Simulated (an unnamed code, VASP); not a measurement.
# Cross-check of TiFe between VASP and the unnamed code, part 2 of 2

Aim: how closely do two programs agree when they are given the same cell, functional and k mesh? The cell is a member of a volume series, scaled by 1.015 from a relaxed one, so a pressure remains. Other levels of theory on this material are compared in a session of their own.

VASP 6.6.1 and the unnamed code.

So far. Step 2 (unnamed code: single point, PBEsol, volume scaled by 1.015): The run ends at a pressure of -2.30 GPa.

## (3) VASP: single point, PBEsol, volume scaled by 1.015 (continued)

Level of this step: PBEsol, spin-polarised from a ferromagnetic start; plane waves and PAW (Fe, Ti_sv) (VASP).

Numbers of over 12 decimals in the logs are rounded to 6 here.

Parts of OUTCAR (step 3):

```text
ion  position               nearest neighbor table
   1  0.000  0.000  0.000-   2 2.53   2 2.53   2 2.53   2 2.53   2 2.53   2 2.53   2 2.53   2 2.53

  LATTYP: Found a simple cubic cell.
 ALAT       =     2.9269221376

 Subroutine GETGRP returns: Found 48 space group operations
 (whereof 48 operations were pure point group operations)

The static configuration has the point symmetry O_h .

 Found    165 irreducible k-points:

   k-points           NKPTS =    165   k-points in BZ     NKDIM =    165   number of bands    NBANDS=     20

   dimension x,y,z NGX =    20 NGY =   20 NGZ =   20
   dimension x,y,z NGXF=    40 NGYF=   40 NGZF=   40

   ENCUT  =  450.0 eV  33.07 Ry    5.75 a.u.   5.06  5.06  5.06*2*pi/ulx,y,z

   NELECT =      20.0000    total number of electrons

 k-points in reciprocal lattice and weights: Automatic mesh
   0.00000000  0.00000000  0.00000000       0.000
   0.06250000  0.00000000  0.00000000       0.001
   0.12500000  0.00000000  0.00000000       0.001
   0.18750000  0.00000000  0.00000000       0.001
   0.25000000  0.00000000  0.00000000       0.001
   0.31250000  0.00000000  0.00000000       0.001
   0.37500000  0.00000000  0.00000000       0.001
   0.43750000  0.00000000  0.00000000       0.001
   0.50000000  0.00000000  0.00000000       0.001
[...]
0.50000000  0.50000000  0.43750000       0.001
   0.50000000  0.50000000  0.50000000       0.000

 average (electrostatic) potential at core
       1 -40.4029       2 -71.9208

 E-fermi :   8.6369

 spin component 1
 k-point     1 :       0.0000    0.0000    0.0000
  band No.  band energies     occupation
    ...
      6       4.7316      1.00000
      7       4.7316      1.00000
      8       7.6017      1.00000
      9       7.6017      1.00000
     10       7.6017      1.00000
     11       9.9306     -0.00000
     12       9.9306     -0.00000
     13      11.9419      0.00000
     14      11.9419      0.00000
     15      11.9419      0.00000
    ...

 k-point     2 :       0.0625    0.0000    0.0000
  band No.  band energies     occupation
    ...
      6       4.7714      1.00000
      7       4.7761      1.00000
      8       7.5952      1.00000
      9       7.5952      1.00000
     10       7.6200      1.00000
     11       9.8797     -0.00000
     12       9.9500     -0.00000
     13      11.8162      0.00000
     14      11.8162      0.00000
     15      11.9183      0.00000
    ...

 k-point     3 :       0.1250    0.0000    0.0000
  band No.  band energies     occupation
    ...
      6       4.8894      1.00000
      7       4.9015      1.00000
      8       7.5788      1.00000
      9       7.5788      1.00000
     10       7.6735      1.00000
     11       9.7302     -0.00000
     12      10.0031     -0.00000
     13      11.4869     -0.00000
     14      11.4869     -0.00000
     15      11.8500      0.00000
    ...

 k-point     4 :       0.1875    0.0000    0.0000
  band No.  band energies     occupation
    ...
      6       5.0814      1.00000
      7       5.0830      1.00000
      8       7.5581      1.00000
      9       7.5581      1.00000
     10       7.7570      1.00000
     11       9.4898     -0.00000
     12      10.0686     -0.00000
     13      11.0503     -0.00000
     14      11.0503     -0.00000
     15      11.7445      0.00000
    ...

 k-point     5 :       0.2500    0.0000    0.0000
  band No.  band energies     occupation
    ...
      6       5.2794      1.00000
      7       5.3394      1.00000
      8       7.5405      1.00000
      9       7.5405      1.00000
     10       7.8612      1.00000
     11       9.1730     -0.00000
     12      10.1052     -0.00000
     13      10.5930     -0.00000
     14      10.5930     -0.00000
     15      11.6138     -0.00000
    ...

 k-point     6 :       0.3125    0.0000    0.0000
  band No.  band energies     occupation
    ...
      6       5.4323      1.00000
      7       5.6495      1.00000
      8       7.5320      1.00000
      9       7.5320      1.00000
     10       7.9733      1.00000
     11       8.8025     -0.03284
     12      10.0510     -0.00000
     13      10.1759     -0.00000
     14      10.1759     -0.00000
     15      11.4755     -0.00000
    ...

  Total       -0.4771980     -0.4771980     -0.4771980     -0.0000000     -0.0000000      0.0000000
  in kB      -30.4912847    -30.4912847    -30.4912847     -0.0000000     -0.0000000      0.0000000
  external PRESSURE =     -30.4912847 kB  Pullay stress =       0.0000000 kB

  energy-cutoff  :      450.00
  volume of cell :       25.07
      direct lattice vectors                 reciprocal lattice vectors
     2.926922138  0.000000000  0.000000000     0.341655826  0.000000000  0.000000000
     0.000000000  2.926922138  0.000000000     0.000000000  0.341655826  0.000000000
     0.000000000  0.000000000  2.926922138     0.000000000  0.000000000  0.341655826

 POSITION                                       TOTAL-FORCE (eV/Angst)
 -----------------------------------------------------------------------------------
      0.00000      0.00000      0.00000         0.000000      0.000000      0.000000
      1.46346      1.46346      1.46346         0.000000      0.000000      0.000000
 -----------------------------------------------------------------------------------
    total drift:                               -0.000000      0.000000      0.000000

  FREE ENERGIE OF THE ION-ELECTRON SYSTEM (eV)
  ---------------------------------------------------
  free  energy   TOTEN  =       -18.2160618212 eV

  energy  without entropy=      -18.2171250171  energy(sigma->0) =      -18.21641622

 reached required accuracy - stopping structural energy minimisation

 total charge
# of ion       s       p       d       tot
------------------------------------------
    1        0.525   0.508   6.401   7.433
    2        2.272   6.214   1.925  10.411
--------------------------------------------------
tot          2.796   6.722   8.325  17.843

 magnetization (x)
# of ion       s       p       d       tot
------------------------------------------
    1        0.000  -0.000   0.000   0.000
    2       -0.000  -0.000  -0.000  -0.000
--------------------------------------------------
tot         -0.000  -0.000   0.000   0.000

[... 6 further parts left out ...]
```

## (4) Comparison

Known differences besides the potentials themselves: the data sets hold 28 valence electrons in the unnamed code (default PAW (the set named soft_2) files) and 20 in VASP; the cutoff is 420 eV in the unnamed code and 450 eV in VASP; the unnamed code makes its cores anew for this functional, VASP keeps those of its PBE data sets. Total energies have different zeros and are not compared.

Both answers:

| quantity | unnamed code | VASP | difference |
| --- | --- | --- | --- |
| pressure (GPa) | -2.30 | -3.05 | +0.75 |
| pressure without the unnamed code's Pulay correction (GPa) | -2.36 | -3.05 | +0.69 |

The unnamed code's pressure holds a Pulay correction of 0.06 GPa; VASP's holds none.

## (5) Results

```json
{"difference in pressure (single point, PBEsol, volume scaled by 1.015)": "0.75 GPa"}
```

In words: The difference in pressure is 0.75 GPa (single point, PBEsol, volume scaled by 1.015), within the 1 GPa picked in this series as the mark of a large difference. 8 further runs of this series are not shown here. How closely two codes agree says nothing of how well the functional describes the real material.

Measured cost of the runs behind these results (PBEsol, spin-polarised, TiFe, 2 atoms, k-mesh 16×16×16), on shared hosts:

| program | run | cutoff | hardware | wall time |
| --- | --- | --- | --- | --- |
| VASP | cell relaxation | 450 eV | 4 MPI ranks of AMD EPYC 7R43 (Zen 3) | not given |
| unnamed code | SCF | 420 eV | 2 threads of Arm Neoverse N1 | 17 s |

[Lines on the potential files, build, host, timing and source positions are cut from VASP's logs without a mark.]

[Logs are printed without paths, hosts, clocks, repeated set-up lines and the standing remarks that a program may print on its own settings, such as how far it seeks lower states.]

[Hosts, paths, dates, database ids (printed as entryN), source tags and the programs' standing remarks are cut or masked in the printed files.]
